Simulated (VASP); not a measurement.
# TePb2S (P4/mmm) in VASP: single point with PBEsol

Aim: the single point of TePb2S with PBEsol.

Program: VASP 6.6.1. These are calculated values, not measurements. Logs are shortened: lines on timing, memory, paths and dates and some standing lists are left out, and cuts for length are marked.

## 1. The cell of the first run

It takes space group P4/mmm (No. 123, tetragonal). The conventional cell has a = 4.474 Å, b = 4.474 Å, c = 6.351 Å, α = 90.00°, β = 90.00°, γ = 90.00°. Within 4.2 Å of Te (site symmetry 4/mmm) lie 6 Pb at 3.16 to 3.18 Å. Within 4.2 Å of Pb (site symmetry 4/mmm) lie 4 Te at 3.16 Å and 2 S at 3.18 Å. Within 4.2 Å of Pb (site symmetry 4/mmm) lie 4 S at 3.16 Å and 2 Te at 3.18 Å. Within 4.2 Å of S (site symmetry 4/mmm) lie 6 Pb at 3.16 to 3.18 Å.

## 2. Single point, PBEsol

INCAR reads:

```
SYSTEM = TePb2S
  PREC = Accurate
  ENCUT = 500
  EDIFF = 1E-6
  ISMEAR = 0
  SIGMA = 0.01
  LREAL = .FALSE.
  LASPH = .TRUE.
  NELM = 120
  ALGO = Normal
  ISIF = 2
  LWAVE = .FALSE.
  LCHARG = .FALSE.
  GGA = PS
  NBANDS = 28
  GGA_COMPAT = .FALSE.
```

KPOINTS reads:

```
Automatic mesh
0
G
  2 2 2
  0 0 0
```

POSCAR reads:

```
TePb2S
1.0
    4.4744940000      0.0000000000      0.0000000000
    0.0000000000      4.4744940000      0.0000000000
    0.0000000000      0.0000000000      6.3508530000
Te Pb S
1 2 1
Direct
    0.5000000000      0.5000000000      0.0000000000
    0.0000000000      0.0000000000      0.0000000000
    0.5000000000      0.5000000000      0.5000000000
    0.0000000000      0.0000000000      0.5000000000
```

Potentials or basis: VASP PAW PBE potentials, release 64 (Te, Pb_d, S).

The run is started by

```bash
$ cat potpaw_PBE.64/Te/POTCAR potpaw_PBE.64/Pb_d/POTCAR potpaw_PBE.64/S/POTCAR > POTCAR
$ mpirun -np 1 vasp_std > vasp.out
```

OUTCAR:

```text
SYSTEM = TePb2S
   PREC = Accurate
   ENCUT = 500
   EDIFF = 1E-6
   ISMEAR = 0
   LREAL = .FALSE.
   LASPH = .TRUE.
   NELM = 120
   ISIF = 2
   GGA = PS

 ion  position               nearest neighbor table
   1  0.500  0.500  0.000-   2 3.16   2 3.16   2 3.16   2 3.16   3 3.18   3 3.18
   2  0.000  0.000  0.000-   1 3.16   1 3.16   1 3.16   1 3.16   4 3.18   4 3.18
   3  0.500  0.500  0.500-   4 3.16   4 3.16   4 3.16   4 3.16   1 3.18   1 3.18
   4  0.000  0.000  0.500-   3 3.16   3 3.16   3 3.16   3 3.16   2 3.18   2 3.18

  LATTYP: Found a simple tetragonal cell.
 ALAT       =     4.4744940000
 C/A-ratio  =     1.4193455171

  Lattice vectors:

 A1 = (   4.4744940000,   0.0000000000,   0.0000000000)
 A2 = (   0.0000000000,   4.4744940000,   0.0000000000)
 A3 = (   0.0000000000,   0.0000000000,   6.3508530000)

Analysis of symmetry for initial positions (statically):
=====================================================================
 Subroutine PRICEL returns:
 Original cell was already a primitive cell.

 Routine SETGRP: Setting up the symmetry group for a
 simple tetragonal supercell.

 Subroutine GETGRP returns: Found 16 space group operations
 (whereof 16 operations were pure point group operations)
 out of a pool of 16 trial point group operations.

The static configuration has the point symmetry D_4h.

Analysis of symmetry for dynamics (positions and initial velocities):
=====================================================================
 Subroutine PRICEL returns:
 Original cell was already a primitive cell.

 Routine SETGRP: Setting up the symmetry group for a
 simple tetragonal supercell.

 Subroutine GETGRP returns: Found 16 space group operations
 (whereof 16 operations were pure point group operations)
 out of a pool of 16 trial point group operations.

The dynamic configuration has the point symmetry D_4h.

 Subroutine INISYM returns: Found 16 space group operations
 (whereof 16 operations are pure point group operations),
 and found     1 'primitive' translations

----------------------------------------------------------------------------------------

                                     Primitive cell

  volume of cell :     127.1510

  direct lattice vectors                    reciprocal lattice vectors
     4.474494000  0.000000000  0.000000000     0.223488958  0.000000000  0.000000000
     0.000000000  4.474494000  0.000000000     0.000000000  0.223488958  0.000000000
     0.000000000  0.000000000  6.350853000     0.000000000  0.000000000  0.157459163

  length of vectors
     4.474494000  4.474494000  6.350853000     0.223488958  0.223488958  0.157459163

  position of ions in fractional coordinates (direct lattice)
     0.500000000  0.500000000  0.000000000
     0.000000000  0.000000000  0.000000000
     0.500000000  0.500000000  0.500000000
     0.000000000  0.000000000  0.500000000

  ion indices of the primitive-cell ions
   primitive index   ion index
                 1           1
                 2           2
                 3           3
                 4           4

----------------------------------------------------------------------------------------

 KPOINTS: Automatic mesh

Automatic generation of k-mesh.
 Grid dimensions read from file:
 generate k-points for:    2    2    2

 Generating k-lattice:

  Cartesian coordinates                     Fractional coordinates (reciprocal lattice)
     0.111744479  0.000000000  0.000000000     0.500000000  0.000000000  0.000000000
     0.000000000  0.111744479  0.000000000     0.000000000  0.500000000  0.000000000
     0.000000000  0.000000000  0.078729582     0.000000000  0.000000000  0.500000000

  Length of vectors
     0.111744479  0.111744479  0.078729582

  Shift w.r.t. Gamma in fractional coordinates (k-lattice)
     0.000000000  0.000000000  0.000000000

 Subroutine IBZKPT returns following result:
 ===========================================

 Found      6 irreducible k-points:

 Following reciprocal coordinates:
            Coordinates               Weight
  0.000000  0.000000  0.000000      1.000000
  0.500000  0.000000  0.000000      2.000000
  0.500000  0.500000  0.000000      1.000000
  0.000000  0.000000  0.500000      1.000000
  0.500000  0.000000  0.500000      2.000000
  0.500000  0.500000  0.500000      1.000000
   k-points           NKPTS =      6   k-points in BZ     NKDIM =      6   number of bands    NBANDS=     28
   number of dos      NEDOS =    301   number of ions     NIONS =      4
   total plane-waves  NPLWV =  62208
   dimension x,y,z NGX =    36 NGY =   36 NGZ =   48
   dimension x,y,z NGXF=    72 NGYF=   72 NGZF=   96
   ions per type =               1   2   1
   NGX,Y,Z   is equivalent  to a cutoff of  13.38, 13.38, 12.56 a.u.
   NGXF,Y,Z  is equivalent  to a cutoff of  26.75, 26.75, 25.13 a.u.
 SYSTEM =  TePb2S
   PREC   = accura    normal or accurate (medium, high low for compatibility)
   ISTART =      0    job   : 0-new  1-cont  2-samecut
   ICHARG =      2    charge: 1-file 2-atom 10-const
   ISPIN  =      1    spin polarized calculation?
   LNONCOLLINEAR =      F non collinear calculations
   LSORBIT =      F    spin-orbit coupling
   LASPH  =      T    aspherical Exc in radial PAW
   ENCUT  =  500.0 eV  36.75 Ry    6.06 a.u.   8.16  8.16 11.58*2*pi/ulx,y,z
   NELM   =    120;   NELMIN=  2; NELMDL= -5     # of ELM steps
   EDIFF  = 0.1E-05   stopping-criterion for ELM
   LREAL  =      F    real-space projection
   EDIFFG = 0.1E-04   stopping-criterion for IOM
   NSW    =      0    number of steps for IOM
   IBRION =     -1    ionic relax: 0-MD 1-quasi-New 2-CG
   NFREE  =      0    steps in history (QN), initial steepest desc. (CG)
   ISIF   =      2    stress and relaxation
   ISYM   =      2    0-nonsym 1-usesym 2-fastsym
   POTIM  = 0.5000    time-step for ionic-motion
   TEBEG  =    0.0;   TEEND  =   0.0 temperature during run
   PSTRESS=    0.0 pullay stress
   NELECT =      40.0000    total number of electrons
   NUPDOWN=      -1.0000    fix difference up-down
   EMIN   =  10.00;   EMAX   =-10.00  energy-range for DOS
   EFERMI =   0.00;   METHOD = LEGACY
   ISMEAR =     0;   SIGMA  =   0.01  broadening in eV -4-tet -1-fermi 0-gaus
   EFERMI_NEDOS =   21; number of points for ismear=-14 and -15
   IALGO  =     38    algorithm
   IMIX   =      4    mixing-type and parameters
     AMIX     =   0.40;   BMIX     =  1.00
     AMIX_MAG =   1.60;   BMIX_MAG =  1.00
  volume/ion in A,a.u.               =      31.79       214.51
  Fermi-wavevector in a.u.,A,eV,Ry     =   1.113409  2.104039 16.866875  1.239680
  Thomas-Fermi vector in A             =   2.249994
   LORBIT       =      0    0 simple, 1 ext, 2 COOP (PROOUT), +10 PAW based schemes
   GGA     = PS    functional components
   LHFCALC =     F    Hartree Fock is set to
   AEXX    =    0.0000 exact exchange contribution
   IVDW    =     0    specifies the selected vdW correction
   LEPSILON=     F    determine dielectric tensor
   LRPA    =     F    only Hartree local field effects (RPA)
 non-spin polarized calculation
 Gauss-broadening in eV      SIGMA  =   0.01
  energy-cutoff  :      500.00
  volume of cell :      127.15
 maximum number of plane-waves:      3248
 NGX is ok and might be reduce to    36
   NGX = 17   NGY = 17   NGZ = 23

 number of electron      40.0000001 magnetization

 Free energy of the ion-electron system (eV)
  ---------------------------------------------------
  ext. energy  EPLUGINS =         0.00000000
  ---------------------------------------------------
  free energy    TOTEN  =       -15.58767056 eV

  energy without entropy =      -15.58722906  energy(sigma->0) =      -15.58744981

 E-fermi :   4.9948     XC(G=0):  -9.3489

 val. band max:        4.9811561825   @ k =   0.5000   0.0000   0.5000
 cond. band min:       5.0083933028   @ k =   0.5000   0.0000   0.5000
 fundamental gap:      0.0272371203
 Fermi energy:         4.9947747426

 k-point     1 :       0.0000    0.0000    0.0000
  band No.  band energies     occupation
      1     -12.0807      2.00000
      2     -12.0746      2.00000
      3     -12.0632      2.00000
      4     -12.0233      2.00000
      5     -12.0233      2.00000
      6     -11.9409      2.00000
[... 20 lines left out ...]
     27      11.0394      0.00000
     28      11.1572      0.00000

 k-point     2 :       0.5000    0.0000    0.0000
  band No.  band energies     occupation
      1     -12.0957      2.00000
      2     -12.0677      2.00000
      3     -12.0298      2.00000
      4     -12.0274      2.00000
      5     -12.0209      2.00000
      6     -11.9390      2.00000
[... 20 lines left out ...]
     27      12.1000      0.00000
     28      12.3976      0.00000

 k-point     3 :       0.5000    0.5000    0.0000
  band No.  band energies     occupation
      1     -12.1452      2.00000
      2     -12.0407      2.00000
      3     -12.0312      2.00000
      4     -12.0312      2.00000
      5     -12.0257      2.00000
      6     -11.9217      2.00000
[... 20 lines left out ...]
     27      11.5150      0.00000
     28      11.5150      0.00000

 k-point     4 :       0.0000    0.0000    0.5000
  band No.  band energies     occupation
      1     -12.0806      2.00000
      2     -12.0744      2.00000
      3     -12.0489      2.00000
      4     -12.0217      2.00000
      5     -12.0217      2.00000
      6     -11.9431      2.00000
[... 20 lines left out ...]
     27       9.7012      0.00000
     28       9.7554      0.00000

 k-point     5 :       0.5000    0.0000    0.5000
  band No.  band energies     occupation
      1     -12.0968      2.00000
      2     -12.0673      2.00000
      3     -12.0315      2.00000
      4     -12.0230      2.00000
      5     -12.0223      2.00000
      6     -11.9307      2.00000
[... 20 lines left out ...]
     27      12.7990      0.00000
     28      13.3056      0.00000

 k-point     6 :       0.5000    0.5000    0.5000
  band No.  band energies     occupation
      1     -12.1377      2.00000
      2     -12.0407      2.00000
      3     -12.0281      2.00000
      4     -12.0281      2.00000
      5     -12.0149      2.00000
      6     -11.9225      2.00000
[... 20 lines left out ...]
     27      11.9369      0.00000
     28      11.9369      0.00000

------------------------ aborting loop because EDIFF is reached ----------------------------------------

  FORCE on cell =-STRESS in cart. coord.  units (eV):
  Direction    XX          YY          ZZ          XY          YZ          ZX
  --------------------------------------------------------------------------------------
  -------------------------------------------------------------------------------------
  Total        1.7714845      1.7714845     -1.6133960      0.0000000      0.0000000      0.0000000
  in kB       22.3217387     22.3217387    -20.3297316      0.0000000      0.0000000      0.0000000
  external PRESSURE =       8.1045819 kB  Pullay stress =       0.0000000 kB

 VOLUME and BASIS-vectors are now :
 -----------------------------------------------------------------------------
  energy-cutoff  :      500.00
  volume of cell :      127.15
      direct lattice vectors                 reciprocal lattice vectors
     4.474494000  0.000000000  0.000000000     0.223488958  0.000000000  0.000000000
     0.000000000  4.474494000  0.000000000     0.000000000  0.223488958  0.000000000
     0.000000000  0.000000000  6.350853000     0.000000000  0.000000000  0.157459163

 POSITION                                       TOTAL-FORCE (eV/Angst)
 -----------------------------------------------------------------------------------
      2.23725      2.23725      0.00000         0.000000      0.000000      0.000000
      0.00000      0.00000      0.00000         0.000000      0.000000      0.000000
      2.23725      2.23725      3.17543         0.000000      0.000000      0.000000
      0.00000      0.00000      3.17543         0.000000      0.000000      0.000000
 -----------------------------------------------------------------------------------
    total drift:                                0.000000      0.000000      0.000000

  FREE ENERGIE OF THE ION-ELECTRON SYSTEM (eV)
  ---------------------------------------------------
  free  energy   TOTEN  =       -15.5876705573 eV

  energy  without entropy=      -15.5872290580  energy(sigma->0) =      -15.58744981
```

It took 13 s on 1 thread of Intel Xeon 6975P-C (Granite Rapids), shared host; peak memory 0.24 GiB.

Results:

* Free energy: -15.5877 eV
* Pressure: 0.8 GPa
* Band gap on the k mesh: 0.03 eV

Caveat: the k points lie up to 0.70 Å⁻¹ apart; semilocal functionals underestimate gaps, and a narrow one can read as zero; the PAW data sets were made with another functional, which shifts forces and pressure a little; spin-orbit coupling is left out, which moves the levels of the heavy elements. A k mesh can miss the band edges.
